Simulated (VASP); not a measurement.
# RhPb (P6/mmm) in VASP: a series of runs

Runs on RhPb. Level: PBEsol. Tasks: single point, relaxation of cell and atoms.

All numbers are computed with VASP 6.6.1; they aren't measurements. Logs are shortened: lines on timing, memory, paths and dates and some standing lists are left out, and cuts for length are marked.

### Step 1. The cell of the first run

Symmetry: P6/mmm, No. 191, hexagonal system. The conventional cell has a = 5.664 Å, b = 5.664 Å, c = 4.443 Å, α = 90.00°, β = 90.00°, γ = 120.00°. Rh (site symmetry mmm) has 6 Pb at 2.76 to 2.83 Å and 4 Rh at 2.83 Å within 3.6 Å. Pb (site symmetry -6m2) has 6 Rh at 2.76 Å and 3 Pb at 3.27 Å within 3.6 Å. Pb (site symmetry 6/mmm) has 6 Rh at 2.83 Å within 3.7 Å.

### Step 2. Single point, PBEsol

INCAR

```
SYSTEM = RhPb
ALGO = Fast
EDIFF = 1E-7
ENCUT = 520
GGA = PS
ISIF = 2
ISMEAR = 1
LASPH = .TRUE.
LCHARG = .FALSE.
LREAL = .FALSE.
LWAVE = .FALSE.
NBANDS = 52
NELM = 100
PREC = Accurate
SIGMA = 0.2
```

KPOINTS

```
k-points
0
G
  6 6 6
  0 0 0
```

POSCAR

```
RhPb
1.0
    5.6641796030      0.0000000000      0.0000000000
   -2.8320898015      4.9053234278      0.0000000000
    0.0000000000      0.0000000000      4.4431442149
Rh Pb
3 3
Direct
    0.5000000000      0.0000000000      0.0000000000
    0.5000000000      0.5000000000      0.0000000000
    0.0000000000      0.5000000000      0.0000000000
    0.3333333333      0.6666666667      0.5000000000
    0.6666666667      0.3333333333      0.5000000000
    0.0000000000      0.0000000000      0.0000000000
```

Potentials or basis: VASP PAW PBE potentials, release 64 (Rh_pv, Pb_d).

The run is started by

```sh
cat potpaw_PBE.64/Rh_pv/POTCAR potpaw_PBE.64/Pb_d/POTCAR > POTCAR
mpirun -np 1 vasp_std > vasp.out
```

OUTCAR:

```text
SYSTEM = RhPb
   EDIFF = 1E-7
   ENCUT = 520
   GGA = PS
   ISIF = 2
   ISMEAR = 1
   LASPH = .TRUE.
   LREAL = .FALSE.
   NELM = 100
   PREC = Accurate

 ion  position               nearest neighbor table
   1  0.500  0.000  0.000-   4 2.76   5 2.76   4 2.76   5 2.76   6 2.83   6 2.83   2 2.83   2 2.83
                             3 2.83   3 2.83
   2  0.500  0.500  0.000-   4 2.76   5 2.76   4 2.76   5 2.76   3 2.83   3 2.83   6 2.83   1 2.83
                             1 2.83   6 2.83
   3  0.000  0.500  0.000-   4 2.76   5 2.76   4 2.76   5 2.76   2 2.83   2 2.83   6 2.83   6 2.83
                             1 2.83   1 2.83
   4  0.333  0.667  0.500-   3 2.76   3 2.76   1 2.76   1 2.76   2 2.76   2 2.76   5 3.27   5 3.27
                             5 3.27   6 3.95   6 3.95   6 3.95   6 3.95   6 3.95   6 3.95
   5  0.667  0.333  0.500-   3 2.76   3 2.76   1 2.76   1 2.76   2 2.76   2 2.76   4 3.27   4 3.27
                             4 3.27   6 3.95   6 3.95   6 3.95   6 3.95   6 3.95   6 3.95
   6  0.000  0.000  0.000-   1 2.83   1 2.83   3 2.83   3 2.83   2 2.83   2 2.83   5 3.95   4 3.95
                             5 3.95   4 3.95   5 3.95   4 3.95   4 3.95   5 3.95   4 3.95   4 3.95

  LATTYP: Found a hexagonal cell.
 ALAT       =     5.6641796030
 C/A-ratio  =     0.7844285539

  Lattice vectors:

 A1 = (   5.6641796030,   0.0000000000,   0.0000000000)
 A2 = (  -2.8320898015,   4.9053234278,   0.0000000000)
 A3 = (   0.0000000000,   0.0000000000,   4.4431442149)

Analysis of symmetry for initial positions (statically):
=====================================================================
 Subroutine PRICEL returns:
 Original cell was already a primitive cell.

 Routine SETGRP: Setting up the symmetry group for a
 hexagonal supercell.

 Subroutine GETGRP returns: Found 24 space group operations
 (whereof 24 operations were pure point group operations)
 out of a pool of 24 trial point group operations.

The static configuration has the point symmetry D_6h.

Analysis of symmetry for dynamics (positions and initial velocities):
=====================================================================
 Subroutine PRICEL returns:
 Original cell was already a primitive cell.

 Routine SETGRP: Setting up the symmetry group for a
 hexagonal supercell.

 Subroutine GETGRP returns: Found 24 space group operations
 (whereof 24 operations were pure point group operations)
 out of a pool of 24 trial point group operations.

The dynamic configuration has the point symmetry D_6h.

 Subroutine INISYM returns: Found 24 space group operations
 (whereof 24 operations are pure point group operations),
 and found     1 'primitive' translations

----------------------------------------------------------------------------------------

                                     Primitive cell

  volume of cell :     123.4511

  direct lattice vectors                    reciprocal lattice vectors
     5.664179603  0.000000000  0.000000000     0.176548074  0.101930078  0.000000000
    -2.832089802  4.905323428  0.000000000     0.000000000  0.203860156  0.000000000
     0.000000000  0.000000000  4.443144215     0.000000000  0.000000000  0.225065843

  length of vectors
     5.664179603  5.664179603  4.443144215     0.203860156  0.203860156  0.225065843

  position of ions in fractional coordinates (direct lattice)
     0.500000000  0.000000000  0.000000000
     0.500000000  0.500000000  0.000000000
     0.000000000  0.500000000  0.000000000
     0.333333333  0.666666667  0.500000000
     0.666666667  0.333333333  0.500000000
     0.000000000  0.000000000  0.000000000

  ion indices of the primitive-cell ions
   primitive index   ion index
                 1           1
                 2           2
                 3           3
                 4           4
                 5           5
                 6           6

----------------------------------------------------------------------------------------

 KPOINTS: k-points

Automatic generation of k-mesh.
 Grid dimensions read from file:
 generate k-points for:    6    6    6

 Generating k-lattice:

  Cartesian coordinates                     Fractional coordinates (reciprocal lattice)
     0.029424679  0.016988346  0.000000000     0.166666667  0.000000000  0.000000000
     0.000000000  0.033976693  0.000000000     0.000000000  0.166666667  0.000000000
     0.000000000  0.000000000  0.037510974     0.000000000  0.000000000  0.166666667

  Length of vectors
     0.033976693  0.033976693  0.037510974

  Shift w.r.t. Gamma in fractional coordinates (k-lattice)
     0.000000000  0.000000000  0.000000000

 Subroutine IBZKPT returns following result:
 ===========================================

 Found     28 irreducible k-points:

 Following reciprocal coordinates:
            Coordinates               Weight
  0.000000  0.000000  0.000000      1.000000
  0.166667  0.000000  0.000000      6.000000
  0.333333  0.000000  0.000000      6.000000
  0.500000  0.000000  0.000000      3.000000
  0.166667  0.166667  0.000000      6.000000
  0.333333  0.166667  0.000000     12.000000
[... 16 lines left out ...]
  0.166667  0.000000  0.500000      6.000000
  0.333333  0.000000  0.500000      6.000000
 [... further k-points ...]
   k-points           NKPTS =     28   k-points in BZ     NKDIM =     28   number of bands    NBANDS=     52
   number of dos      NEDOS =    301   number of ions     NIONS =      6
   total plane-waves  NPLWV =  63504
   dimension x,y,z NGX =    42 NGY =   42 NGZ =   36
   dimension x,y,z NGXF=    84 NGYF=   84 NGZF=   72
   ions per type =               3   3
   NGX,Y,Z   is equivalent  to a cutoff of  12.33, 12.33, 13.47 a.u.
   NGXF,Y,Z  is equivalent  to a cutoff of  24.65, 24.65, 26.94 a.u.
 SYSTEM =  RhPb
   PREC   = accura    normal or accurate (medium, high low for compatibility)
   ISTART =      0    job   : 0-new  1-cont  2-samecut
   ICHARG =      2    charge: 1-file 2-atom 10-const
   ISPIN  =      1    spin polarized calculation?
   LNONCOLLINEAR =      F non collinear calculations
   LSORBIT =      F    spin-orbit coupling
   LASPH  =      T    aspherical Exc in radial PAW
   ENCUT  =  520.0 eV  38.22 Ry    6.18 a.u.  10.53 10.53  8.26*2*pi/ulx,y,z
   NELM   =    100;   NELMIN=  2; NELMDL= -5     # of ELM steps
   EDIFF  = 0.1E-06   stopping-criterion for ELM
   LREAL  =      F    real-space projection
   EDIFFG = 0.1E-05   stopping-criterion for IOM
   NSW    =      0    number of steps for IOM
   IBRION =     -1    ionic relax: 0-MD 1-quasi-New 2-CG
   NFREE  =      0    steps in history (QN), initial steepest desc. (CG)
   ISIF   =      2    stress and relaxation
   ISYM   =      2    0-nonsym 1-usesym 2-fastsym
   POTIM  = 0.5000    time-step for ionic-motion
   TEBEG  =    0.0;   TEEND  =   0.0 temperature during run
   PSTRESS=    0.0 pullay stress
   NELECT =      87.0000    total number of electrons
   NUPDOWN=      -1.0000    fix difference up-down
   EMIN   =  10.00;   EMAX   =-10.00  energy-range for DOS
   EFERMI =   0.00;   METHOD = LEGACY
   ISMEAR =     1;   SIGMA  =   0.20  broadening in eV -4-tet -1-fermi 0-gaus
   EFERMI_NEDOS =   21; number of points for ismear=-14 and -15
   IALGO  =     68    algorithm
   IMIX   =      4    mixing-type and parameters
     AMIX     =   0.40;   BMIX     =  1.00
     AMIX_MAG =   1.60;   BMIX_MAG =  1.00
  volume/ion in A,a.u.               =      20.58       138.85
  Fermi-wavevector in a.u.,A,eV,Ry     =   1.456855  2.753056 28.877352  2.122425
  Thomas-Fermi vector in A             =   2.573724
   LORBIT       =      0    0 simple, 1 ext, 2 COOP (PROOUT), +10 PAW based schemes
   GGA     = PS    functional components
   LHFCALC =     F    Hartree Fock is set to
   AEXX    =    0.0000 exact exchange contribution
   IVDW    =     0    specifies the selected vdW correction
   LEPSILON=     F    determine dielectric tensor
   LRPA    =     F    only Hartree local field effects (RPA)
 non-spin polarized calculation
 RMM-DIIS sequential band-by-band and
 Methfessel and Paxton  Order N= 1 SIGMA  =   0.20
  energy-cutoff  :      520.00
  volume of cell :      123.45
 maximum number of plane-waves:      3353
   NGX = 21   NGY = 21   NGZ = 17

 number of electron      86.9999986 magnetization

 Free energy of the ion-electron system (eV)
  ---------------------------------------------------
  ext. energy  EPLUGINS =         0.00000000
  ---------------------------------------------------
  free energy    TOTEN  =       -36.77848349 eV

  energy without entropy =      -36.77735873  energy(sigma->0) =      -36.77810857

 E-fermi :   9.1850     XC(G=0): -11.8474

 val. band max:        9.1488640672   @ k =   0.3333   0.1667   0.3333
 cond. band min:       9.1935899582   @ k =   0.1667   0.1667   0.3333
 fundamental gap:      0.0447258910
 Fermi energy:         9.1849518610

 k-point     1 :       0.0000    0.0000    0.0000
  band No.  band energies     occupation
      1     -36.9690      2.00000
      2     -36.8004      2.00000
      3     -36.7811      2.00000
      4     -36.7811      2.00000
      5     -36.7651      2.00000
      6     -36.7651      2.00000
[... 44 lines left out ...]
     51      13.6289      0.00000
     52      14.4352      0.00000

 k-point     2 :       0.1667    0.0000    0.0000
  band No.  band energies     occupation
      1     -36.9530      2.00000
      2     -36.7983      2.00000
      3     -36.7815      2.00000
      4     -36.7703      2.00000
      5     -36.7671      2.00000
      6     -36.7651      2.00000
[... 44 lines left out ...]
     51      13.7410      0.00000
     52      14.3561      0.00000
[... 1153 lines left out ...]
     51      13.3852      0.00000
     52      14.9159      0.00000

 k-point    24 :       0.3333    0.0000    0.5000
  band No.  band energies     occupation
      1     -36.9129      2.00000
      2     -36.7957      2.00000
      3     -36.7828      2.00000
      4     -36.7731      2.00000
      5     -36.7648      2.00000
      6     -36.7421      2.00000
[... 44 lines left out ...]
     51      14.3182      0.00000
     52      15.6321      0.00000

 [... further k-points ...]

------------------------ aborting loop because EDIFF is reached ----------------------------------------

  FORCE on cell =-STRESS in cart. coord.  units (eV):
  Direction    XX          YY          ZZ          XY          YZ          ZX
  --------------------------------------------------------------------------------------
  -------------------------------------------------------------------------------------
  Total        0.0096303      0.0096303      0.0104184      0.0000000      0.0000000      0.0000000
  in kB        0.1249845      0.1249845      0.1352128      0.0000000      0.0000000      0.0000000
  external PRESSURE =       0.1283939 kB  Pullay stress =       0.0000000 kB

 VOLUME and BASIS-vectors are now :
 -----------------------------------------------------------------------------
  energy-cutoff  :      520.00
  volume of cell :      123.45
      direct lattice vectors                 reciprocal lattice vectors
     5.664179603  0.000000000  0.000000000     0.176548074  0.101930078  0.000000000
    -2.832089802  4.905323428  0.000000000     0.000000000  0.203860156  0.000000000
     0.000000000  0.000000000  4.443144215     0.000000000  0.000000000  0.225065843

 POSITION                                       TOTAL-FORCE (eV/Angst)
 -----------------------------------------------------------------------------------
      2.83209      0.00000      0.00000        -0.000000      0.000000      0.000000
      1.41604      2.45266      0.00000        -0.000000      0.000000      0.000000
     -1.41604      2.45266      0.00000        -0.000000      0.000000      0.000000
     -0.00000      3.27022      2.22157         0.000000      0.000000      0.000000
      2.83209      1.63511      2.22157        -0.000000     -0.000000     -0.000000
      0.00000      0.00000      0.00000        -0.000000      0.000000      0.000000
 -----------------------------------------------------------------------------------
    total drift:                                0.000000     -0.000000     -0.000000

  FREE ENERGIE OF THE ION-ELECTRON SYSTEM (eV)
  ---------------------------------------------------
  free  energy   TOTEN  =       -36.7784834936 eV

  energy  without entropy=      -36.7773587279  energy(sigma->0) =      -36.77810857
```

Run time: 1.7 min. Hardware: 1 thread of Intel Xeon 6975P-C (Granite Rapids), shared host; peak memory 0.32 GiB.

What came out:

* Free energy: -36.7785 eV
* Pressure: 0.0 GPa
* Band gap on the k mesh: zero (an odd number of electrons rules out a gap without spin polarisation)

Caveat: the PAW data sets were made with another functional, which shifts forces and pressure a little; spin-orbit coupling is left out, which moves the levels of the heavy elements.

### Step 3. Relaxation of cell and atoms, PBEsol

INCAR

```
SYSTEM = RhPb
PREC = Accurate
ENCUT = 600
EDIFF = 1E-6
ISMEAR = 1
SIGMA = 0.2
LREAL = .FALSE.
LASPH = .TRUE.
NELM = 60
ALGO = Fast
ISIF = 3
LWAVE = .FALSE.
LCHARG = .FALSE.
GGA = PS
IBRION = 2
NSW = 80
EDIFFG = -0.001
```

KPOINTS

```
regular mesh
0
G
  6 6 6
  0 0 0
```

POSCAR, as its differences from that of step 2:

```diff
@@ -2,5 +2,5 @@
 1.0
-    5.6641796030      0.0000000000      0.0000000000
-   -2.8320898015      4.9053234278      0.0000000000
-    0.0000000000      0.0000000000      4.4431442149
+    5.6641111296      0.0000000000      0.0000000000
+   -2.8320555648      4.9052641281      0.0000000000
+    0.0000000000      0.0000000000      4.4446875433
 Rh Pb
```

Potentials or basis: VASP PAW PBE potentials, release 64 (Rh_pv, Pb_d).

The run is started by

```sh
cat potpaw_PBE.64/Rh_pv/POTCAR potpaw_PBE.64/Pb_d/POTCAR > POTCAR
mpirun -np 1 vasp_std > vasp.out
```

OUTCAR:

```text
SYSTEM = RhPb
   PREC = Accurate
   ENCUT = 600
   EDIFF = 1E-6
   ISMEAR = 1
   LREAL = .FALSE.
   LASPH = .TRUE.
   NELM = 60
   ISIF = 3
   GGA = PS
   IBRION = 2
   NSW = 80
   EDIFFG = -0.001

 ion  position               nearest neighbor table
   1  0.500  0.000  0.000-   4 2.76   5 2.76   4 2.76   5 2.76   6 2.83   6 2.83   2 2.83   2 2.83
                             3 2.83   3 2.83
   2  0.500  0.500  0.000-   4 2.76   5 2.76   4 2.76   5 2.76   3 2.83   3 2.83   6 2.83   1 2.83
                             1 2.83   6 2.83
   3  0.000  0.500  0.000-   4 2.76   5 2.76   4 2.76   5 2.76   2 2.83   2 2.83   6 2.83   6 2.83
                             1 2.83   1 2.83
   4  0.333  0.667  0.500-   3 2.76   3 2.76   1 2.76   1 2.76   2 2.76   2 2.76   5 3.27   5 3.27
                             5 3.27   6 3.95   6 3.95   6 3.95   6 3.95   6 3.95   6 3.95
   5  0.667  0.333  0.500-   3 2.76   3 2.76   1 2.76   1 2.76   2 2.76   2 2.76   4 3.27   4 3.27
                             4 3.27   6 3.95   6 3.95   6 3.95   6 3.95   6 3.95   6 3.95
   6  0.000  0.000  0.000-   1 2.83   1 2.83   3 2.83   3 2.83   2 2.83   2 2.83   5 3.95   4 3.95
                             5 3.95   4 3.95   5 3.95   4 3.95   4 3.95   5 3.95   4 3.95   4 3.95

  LATTYP: Found a hexagonal cell.
 ALAT       =     5.6641111296
 C/A-ratio  =     0.7847105118
[... 252 lines left out ...]
      2     -36.8022      2.00000
      3     -36.7829      2.00000
      4     -36.7829      2.00000
      5     -36.7667      2.00000
      6     -36.7667      2.00000
[... 1309 lines left out ...]
     51      14.3158      0.00000
     52      15.6295      0.00000

 [... further k-points ...]

------------------------ aborting loop because EDIFF is reached ----------------------------------------

  FORCE on cell =-STRESS in cart. coord.  units (eV):
  Direction    XX          YY          ZZ          XY          YZ          ZX
  --------------------------------------------------------------------------------------
  -------------------------------------------------------------------------------------
  Total        0.0037093      0.0037093      0.0056587      0.0000000      0.0000000     -0.0000000
  in kB        0.0481348      0.0481348      0.0734310      0.0000000      0.0000000     -0.0000000
  external PRESSURE =       0.0565668 kB  Pullay stress =       0.0000000 kB

 VOLUME and BASIS-vectors are now :
 -----------------------------------------------------------------------------
  energy-cutoff  :      600.00
  volume of cell :      123.47
      direct lattice vectors                 reciprocal lattice vectors
     5.664451262  0.000000000  0.000000000     0.176539607  0.101925190  0.000000000
    -2.832225631  4.905558692 -0.000000000     0.000000000  0.203850379  0.000000000
     0.000000000 -0.000000000  4.443254018     0.000000000  0.000000000  0.225060281

 POSITION                                       TOTAL-FORCE (eV/Angst)
 -----------------------------------------------------------------------------------
      2.83223      0.00000      0.00000        -0.000000      0.000000      0.000000
      1.41611      2.45278     -0.00000        -0.000000     -0.000000      0.000000
      4.24834      2.45278     -0.00000        -0.000000     -0.000000      0.000000
     -0.00000      3.27037      2.22163        -0.000000     -0.000000      0.000000
      2.83223      1.63519      2.22163         0.000000      0.000000      0.000000
      5.66445      0.00000      0.00000        -0.000000     -0.000000      0.000000
 -----------------------------------------------------------------------------------
    total drift:                                0.000000      0.000000      0.000000

  FREE ENERGIE OF THE ION-ELECTRON SYSTEM (eV)
  ---------------------------------------------------
  free  energy   TOTEN  =       -36.7800308462 eV

  energy  without entropy=      -36.7788989367  energy(sigma->0) =      -36.77965354

 reached required accuracy - stopping structural energy minimisation
```

It took 2.4 min on 1 thread of Intel Xeon 6975P-C (Granite Rapids), shared host; peak memory 0.39 GiB.

Results:

```yaml
Free_energy: -36.7800 eV
Relaxed_volume: 20.58 Å³/atom
Relaxed_cell: a = 5.664 Å, b = 5.664 Å, c = 4.443 Å, α = 90.00°, β = 90.00°, γ = 120.00°
Space_group_after_relaxing_to_0.1_Å: P6/mmm (No. 191)
Energy_gained_by_relaxing: 0.0 meV/atom
Ionic_steps: 2
Pressure_after_relaxing: 0.0 GPa
Band_gap_on_the_k_mesh: zero (an odd number of electrons rules out a gap without spin polarisation)
```

Final structure:
```
Rh Pb
1.0
     5.66445    0.00000    0.00000
    -2.83223    4.90556    0.00000
     0.00000    0.00000    4.44325
Rh Pb
3 3
Direct
  0.50000 0.00000 0.00000
  0.50000 0.50000 0.00000
  0.00000 0.50000 0.00000
  0.33333 0.66667 0.50000
  0.66667 0.33333 0.50000
  0.00000 0.00000 0.00000
```

Levels at points of the mesh, in eV from the Fermi level:
| k point | band 41 | band 42 | band 43 | band 44 | band 45 | band 46 |
| --- | --- | --- | --- | --- | --- | --- |
| (0.00, 0.00, 0.00) | -0.92 | -0.89 | -0.89 | -0.06 | 0.63 | 2.02 |
| (0.50, 0.00, 0.00) | -1.05 | -0.92 | 0.82 | 1.01 | 1.73 | 1.78 |
| (0.00, 0.00, 0.50) | -1.07 | -0.83 | -0.83 | -0.82 | -0.82 | -0.55 |
| (0.50, 0.00, 0.50) | -1.20 | -1.09 | -0.98 | -0.61 | -0.37 | 0.23 |

Caveat: the PAW data sets were made with another functional, which shifts forces and pressure a little; spin-orbit coupling is left out, which moves the levels of the heavy elements.
